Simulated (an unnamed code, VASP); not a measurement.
# CoP3 (Im-3): VASP beside the unnamed code

Aim: how closely do two programs agree when they are given the same cell, functional and k mesh? The cell is taken from a series of runs on this material, whose earlier steps may have relaxed, scaled, displaced or heated it; both programs get it as it stands.

Calculated with the unnamed code; plane waves, with VASP 6.6.1 beside it; r2SCAN.

## Step 1: The starting structure

The structure is cubic, space group Im-3 (No. 204). Conventional cell: a = 7.683 Å, b = 7.683 Å, c = 7.683 Å, α = 90.00°, β = 90.00°, γ = 90.00°. Co has 6 P at 2.21 Å nearest. Nearest to P lie 2 Co at 2.21 Å and 2 P at 2.23 to 2.34 Å. Farther neighbours are not listed.

## Step 2: unnamed code: relaxation of cell and atoms, r2SCAN

The unnamed code runs on its PAW soft_1 files.

The relaxed volume is the usual yardstick between codes: in a stiff, nearly cubic crystal its relative difference is about their pressure difference at one cell divided by the bulk modulus.

Input file input.yaml:

```yaml
crystal:
  lattice:
    - [-3.8415607, 3.8415607, 3.8415607]
    - [3.8415607, -3.8415607, 3.8415607]
    - [3.8415607, 3.8415607, -3.8415607]
  atoms:
    - { symbol: Co, position: [0.0, 0.0, 0.5] }
    - { symbol: Co, position: [0.0, 0.5, 0.0] }
    - { symbol: Co, position: [0.5, 0.0, 0.0] }
    - { symbol: Co, position: [0.5, 0.5, 0.5] }
    - { symbol: P, position: [0.85478794, 0.65198938, 0.50677732] }
    - { symbol: P, position: [0.85478794, 0.34801063, 0.20279857] }
    - { symbol: P, position: [0.14521206, 0.65198937, 0.79720143] }
    - { symbol: P, position: [0.34801062, 0.49322268, 0.14521206] }
    - { symbol: P, position: [0.14521206, 0.34801062, 0.49322268] }
    - { symbol: P, position: [0.65198937, 0.79720143, 0.14521206] }
    - { symbol: P, position: [0.20279857, 0.85478794, 0.34801063] }
    - { symbol: P, position: [0.65198938, 0.50677732, 0.85478794] }
    - { symbol: P, position: [0.79720143, 0.14521206, 0.65198937] }
    - { symbol: P, position: [0.34801063, 0.20279857, 0.85478794] }
    - { symbol: P, position: [0.50677732, 0.85478794, 0.65198938] }
    - { symbol: P, position: [0.49322268, 0.14521206, 0.34801062] }
basis:
  ecutwfc: 500
  xc_grid: 2
hamiltonian:
  xc: r2scan
  pseudopotentials: { kind: paw, paw: { folder: soft_1 } }
kpoints:
  mp_grid: { grid: [7, 7, 7] }
scf:
  occupations: { method: fermi_dirac, width: 0.05 }
  max_iter: 150
output:
  forces: true
  stress: true
relax:
  f_tol: 0.01
  max_steps: 60
  cell: {}
checkpoint:
  write: "../r2scan.run"
  compress: false
  write_wavefunctions: false
  write_every: 100000
```

The run is started by

```bash
dft run input.yaml --threads 4 --pin off --max-ram 6594MiB --backend cpu --events-out ev --progress --plain --runs-dir out
```

Numbers of over 12 decimals in the logs are rounded to 6 here.

The log of the run:

```text
Engine: dft, aarch64-unknown-linux-gnu
Pseudopotentials: kind: paw
Pseudopotential: Co, paw, valence charge 17, recommended cutoff 500 eV (meta_gga), soft_1/Co.paw
Pseudopotential: P, paw, valence charge 5, recommended cutoff 500 eV (meta_gga), soft_1/P.paw
Functional definition: r2SCAN
  parameter k0 = 0.174
  parameter k1 = 0.065
  parameter a1 = 4.9479
  exchange = r2scan_x(k0 = k0, k1 = k1, a1 = a1)
  correlation = r2scan_c
Crystal: 16 atoms, lattice volume = 226.769 Å³
Basis set: ecut = 500 eV, 5775 PW (Γ), exchange–correlation on 100×100×100 points (8 copies of the dense FFT grid, shifted against one another)
Bands: 80, of which v1, the nominal top of the filled ones, is band 64 counted from 1 (63 counted from 0)
Symmetry: 24 space group operations
Space group: Im-3 (ITA 204), of the structure as read, at distance tolerance 6.1e-5 Å
k-points: 24 of 343
Non-local potential: Co, projectors of the file, l = 0: 3, l = 1: 2, l = 2: 3, l = 3: 1
Non-local potential: P, projectors of the file, l = 0: 2, l = 1: 2, l = 2: 1
PAW form: soft (Blöchl's): semilocal exchange-correlation on the pseudo side does not see the compensation charge
PAW frozen core: Co, regenerated for the run's functional (the file was generated under x = pbe(κ = 0.804, μ = 0.219515), c = pbe(β = 0.066725))
PAW frozen core: P, regenerated for the run's functional (the file was generated under x = pbe(κ = 0.804, μ = 0.219515), c = pbe(β = 0.066725))
PAW one-centre angular grid: Co, 590 points (default); XC on 160 Gauss nodes
PAW one-centre angular grid: P, 302 points (default); XC on 160 Gauss nodes
Initial density: superposition of atomic densities (chi_scale 0.1, normalization cell, long waves kept (reshape's long-wave potential 0.01 eV rms))
Initial wavefunctions: pseudopotential atomic-orbital guess
Functional: x = r2scan, c = r2scan; τ floored in thin density (d = 2e-4 eV/Å³)
SCF iter   1: F=—  HF=-29656.136330 eV  |F-HF|=—  |Δ(HF+E_count)|=         —  Δρ=2.05e-1  dr2=1.05e2  dr2_τ=1.11e0  ethr=3.10e-3  ⟨swp⟩=7.6  Hψ=9036  notcnv=0  defer=25
preconditioner: auto → Resta (q_TF=auto, 2.480 Å⁻¹)  ε∞=8.4  [insulator: Δε(μ)=0.188 eV  Ē_g=8.891 eV  σ=0.050 eV  W_gap=0.64  n_scr=54 (ndim 8)  ℏωp=24.2 eV  f_vac=0.009  D(μ)=1.31/eV (n_scr^D=0)  ε∞_Penn≈8.4]
SCF iter   2: F=—  HF=-29665.815161 eV  |F-HF|=—  |Δ(HF+E_count)|=    9.68e0  Δρ=3.72e-1  dr2=2.21e2  dr2_τ=2.60e0  ethr=3.10e-3  ⟨swp⟩=5.6  Hψ=5333  notcnv=0  defer=139  recentre
SCF iter   3: F=—  HF=-29646.039434 eV  |F-HF|=—  |Δ(HF+E_count)|=    1.98e1  Δρ=6.23e-2  dr2=1.36e1  dr2_τ=2.94e-2  ethr=3.10e-3  ⟨swp⟩=4.2  Hψ=5173  notcnv=0  defer=127
SCF iter   4: F=—  HF=-29644.659155 eV  |F-HF|=—  |Δ(HF+E_count)|=    1.38e0  Δρ=6.14e-2  dr2=5.76e0  dr2_τ=1.08e-1  ethr=3.10e-3  ⟨swp⟩=3.5  Hψ=3525  notcnv=0  defer=75
automatic band count: iteration 4 solves 77 bands in place of 80: the levels show a gap, and the empty bands left out lie too high to hold charge; the band table lists the bands solved (type scf.n_extra_bands for more)
SCF iter   5: F=—  HF=-29644.565955 eV  |F-HF|=—  |Δ(HF+E_count)|=   9.32e-2  Δρ=3.79e-2  dr2=2.30e0  dr2_τ=2.37e-2  ethr=3.10e-3  ⟨swp⟩=2.1  Hψ=2349  notcnv=0  defer=68
SCF iter   6: F=—  HF=-29644.398351 eV  |F-HF|=—  |Δ(HF+E_count)|=   1.68e-1  Δρ=1.79e-3  dr2=1.46e-2  dr2_τ=1.86e-4  ethr=1.79e-3  ⟨swp⟩=2.2  Hψ=2528  notcnv=0  defer=44
automatic band count: iteration 6 solves 76 bands in place of 77: the levels show a gap, and the empty bands left out lie too high to hold charge; the band table lists the bands solved (type scf.n_extra_bands for more)
SCF iter   7: F=—  HF=-29644.399182 eV  |F-HF|=—  |Δ(HF+E_count)|=   8.31e-4  Δρ=7.26e-4  dr2=3.14e-3  dr2_τ=2.09e-5  ethr=1.14e-5  ⟨swp⟩=2.0  Hψ=3211  notcnv=0  defer=47
SCF iter   8: F=—  HF=-29644.399456 eV  |F-HF|=—  |Δ(HF+E_count)|=   2.74e-4  Δρ=2.02e-4  dr2=1.79e-4  dr2_τ=2.18e-6  ethr=2.45e-6  ⟨swp⟩=2.1  Hψ=2640  notcnv=0  defer=24
automatic band count: iteration 8 solves 75 bands in place of 76: the levels show a gap, and the empty bands left out lie too high to hold charge; the band table lists the bands solved (type scf.n_extra_bands for more)
SCF iter   9: F=—  HF=-29644.399525 eV  |F-HF|=—  |Δ(HF+E_count)|=   6.96e-5  Δρ=2.44e-4  dr2=1.14e-4  dr2_τ=7.79e-7  ethr=1.40e-7  ⟨swp⟩=2.0  Hψ=2915  notcnv=0  defer=24
SCF iter  10: F=—  HF=-29644.399534 eV  |F-HF|=—  |Δ(HF+E_count)|=   8.61e-6  Δρ=1.19e-5  dr2=3.16e-7  dr2_τ=9.38e-9  ethr=8.89e-8  ⟨swp⟩=2.0  Hψ=2304  notcnv=0  defer=24
SCF iter  11: F=—  HF=-29644.399414 eV  |F-HF|=—  |Δ(HF+E_count)|=   1.20e-4  Δρ=2.67e-6  dr2=1.59e-8  dr2_τ=3.74e-10  ethr=7.81e-11  ⟨swp⟩=5.6  Hψ=7592  notcnv=0
SCF iter  12: F=-29644.399414 eV  HF=-29644.399414 eV  |F-HF|=5.21e-8  |Δ(HF+E_count)|=   1.17e-8  Δρ=5.45e-6  dr2=5.23e-8  dr2_τ=3.38e-10  ethr=1.24e-11  ⟨swp⟩=2.0  Hψ=6692  notcnv=0
[...]
SCF iter   6: F=-29644.401244 eV  HF=-29644.401244 eV  |F-HF|=1.31e-8  |Δ(HF+E_count)|=   8.95e-8  Δρ=4.81e-6  dr2=9.11e-8  dr2_τ=2.13e-9  ethr=4.19e-10  ⟨swp⟩=5.0  Hψ=6909  notcnv=0
SCF 2 converged in 6 iterations: F = -29644.401244 eV  dr2 = 9.11e-8
  greatest PAW one-centre occupation: 1.000 electrons in one spin orbital (limit 2), on the Co atom at site 2 (counted from 0), in its partial waves of l = 1
relax step   2: F+E_penalty+E_count = -29644.40124448 eV  Δ(F+E_penalty+E_count) = -1.831e-3 eV  max|allowed force component| = 2.906e-2 eV/Å  Δτ_max = 0.0018 Å  P = +0.144 GPa  Ω = 227.169 Å³  energy of the carried Pulay correction = -1.143e-4 eV  (6 SCF iters, dr2 threshold 5.37e-7 eV, accepted)
[...]
relax step   3: F+E_penalty+E_count = -29644.40153611 eV  Δ(F+E_penalty+E_count) = -2.916e-4 eV  max|allowed force component| = 1.982e-3 eV/Å  Δτ_max = 0.0013 Å  P = -0.017 GPa  Ω = 227.364 Å³  energy of the carried Pulay correction = -1.698e-4 eV  (6 SCF iters, dr2 threshold 5.28e-8 eV, accepted)
[...]
relax step   4: F+E_penalty+E_count = -29644.40170263 eV  Δ(F+E_penalty+E_count) = -1.665e-4 eV  max|allowed force component| = 1.967e-3 eV/Å  Δτ_max = 0.0000 Å  P = -0.016 GPa  Ω = 227.364 Å³  stress off target by 1.65e-2 GPa  SCF on the basis re-selected at this cell (its energy is not comparable with the rows above)  (7 SCF iters)
basis re-selected at this cell: Δ(F+E_penalty+E_count) = -1.665e-4 eV, ΔP = +0.001 GPa vs the last step (what re-selecting the basis moved, of the pressure what is left beyond the Pulay correction that the steps carried, after the strain that the cell walked since its last selection, with what the two solves' SCF thresholds leave and, on support functions, any second-order correction that the steps lacked; it is no m [...]
SCF converged after 7 iterations
Free energy (F): -29644.401703 eV
Harris-Foulkes:  -29644.401703 eV  (|F-HF|=2.91e-11)
Internal energy: -29644.399870 eV  (E = F + TS)
E sigma→0 (E₀):  -29644.400786 eV
Entropy (-TS):   -0.001833 eV (-0.115 meV/atom)
Fermi energy:    11.962828 eV
--- Per-component energies (eV) ---
  E_band       = -1302.207350
  E_kinetic    = 2030.894037
  E_local      = -17247.038104  (includes V_loc(G=0)·N_el)
  E_nonlocal   = 2114.352153
  E_hartree    = 7737.515397
  E_xc         = -1183.298509
  E_vxc        = -1330.875910  (∫ρ·V_xc dr)
  E_paw        = -13127.768311  (= ΣΔE_a)
  E_vpaw       = -2420.606816  (= ΣTr[D̂ρ^β])
  E_aug_tail   = -0.000305  (compensation charges beyond the density's cutoff)
  E_vtau       = 76.036861  (kinetic-family band-sum trace: ∫τ·v_τ [+ j·A + Jᵃ·Aᵃ] dr)
  E_ewald      = -9966.785299
  E_core_change = -2.270928  (= ΣΔE_core)
  E_smearing   = -0.001833  (= −TS)
  E_closure    = -0.000000  (closes the sum)
  Σ components = -29644.401703   (vs F -29644.401703, Δ=0.00e0)
--- Forces (eV/Å), atoms counted from 1 ---
  atom   1  Co     0.00000000    -0.00000000     0.00000000
  atom   2  Co     0.00000000    -0.00000000     0.00000000
  atom   3  Co     0.00000000    -0.00000000    -0.00000000
  atom   4  Co     0.00000000    -0.00000000     0.00000000
  atom   5  P      0.00160301    -0.00196733     0.00000000
  atom   6  P     -0.00160301    -0.00196733     0.00000000
  atom   7  P      0.00160301     0.00196733    -0.00000000
  atom   8  P      0.00196733    -0.00000000    -0.00160301
  atom   9  P     -0.00160301     0.00196733    -0.00000000
  atom  10  P      0.00196733    -0.00000000     0.00160301
  atom  11  P      0.00000000    -0.00160301    -0.00196733
  atom  12  P     -0.00196733     0.00000000     0.00160301
  atom  13  P     -0.00000000     0.00160301     0.00196733
  atom  14  P     -0.00196733     0.00000000    -0.00160301
  atom  15  P     -0.00000000     0.00160301    -0.00196733
  atom  16  P      0.00000000    -0.00160301     0.00196733
  max |Σ_I F_I| component: 9.32e-18 eV/Å
--- Stress (GPa, compression-positive) ---
       -0.016493      -0.000000      -0.000000
       -0.000000      -0.016493      -0.000000
        0.000000       0.000000      -0.016493
  P = ⅓ Tr σ = -0.0165 GPa (-0.165 kbar)
--- Relaxed structure (3 steps of the walk, 3 accepted, 1 SCFs on fresh bases) ---
  F+E_penalty+E_count = -29644.40170263 eV   max|allowed force component| = 1.967e-3 eV/Å   (the final SCF, on the basis selected at the relaxed cell)
  cell:  # Å, volume = 227.3640 Å³
    - [-3.844919, 3.844919, 3.844919]
    - [3.844919, -3.844919, 3.844919]
    - [3.844919, 3.844919, -3.844919]
  atoms:
    - { symbol: Co, position: [0.0, 0.0, 0.5] }
    - { symbol: Co, position: [0.0, 0.5, 0.0] }
    - { symbol: Co, position: [0.5, 0.0, 0.0] }
    - { symbol: Co, position: [0.5, 0.5, 0.5] }
    - { symbol: P, position: [0.854451, 0.652203, 0.506654] }
    - { symbol: P, position: [0.854451, 0.347797, 0.202248] }
    - { symbol: P, position: [0.145549, 0.652203, 0.797752] }
    - { symbol: P, position: [0.347797, 0.493346, 0.145549] }
    - { symbol: P, position: [0.145549, 0.347797, 0.493346] }
    - { symbol: P, position: [0.652203, 0.797752, 0.145549] }
    - { symbol: P, position: [0.202248, 0.854451, 0.347797] }
    - { symbol: P, position: [0.652203, 0.506654, 0.854451] }
    - { symbol: P, position: [0.797752, 0.145549, 0.652203] }
    - { symbol: P, position: [0.347797, 0.202248, 0.854451] }
    - { symbol: P, position: [0.506654, 0.854451, 0.652203] }
    - { symbol: P, position: [0.493346, 0.145549, 0.347797] }
```

Elapsed: 60 s, on 4 threads of Arm Neoverse V1, shared host; peak memory 1.2 GiB.

In the SCF lines HF is the Harris–Foulkes energy and dr2 the Hartree energy of the density residual, in eV; the loop may stop once dr2 is under the threshold and the program's other checks hold. Hψ counts applications of the Hamiltonian.

(Part 1 of 2 ends here.)

[Lines on the potential files, build, host, timing and source positions are cut from VASP's logs without a mark.]

[Logs are printed without paths, hosts, clocks, repeated set-up lines and the standing remarks that a program may print on its own settings, such as how far it seeks lower states.]

[Hosts, paths, dates, database ids (printed as entryN), source tags and the programs' standing remarks are cut or masked in the printed files.]

[VASP runs that did not converge can be left out without a line of their own.]
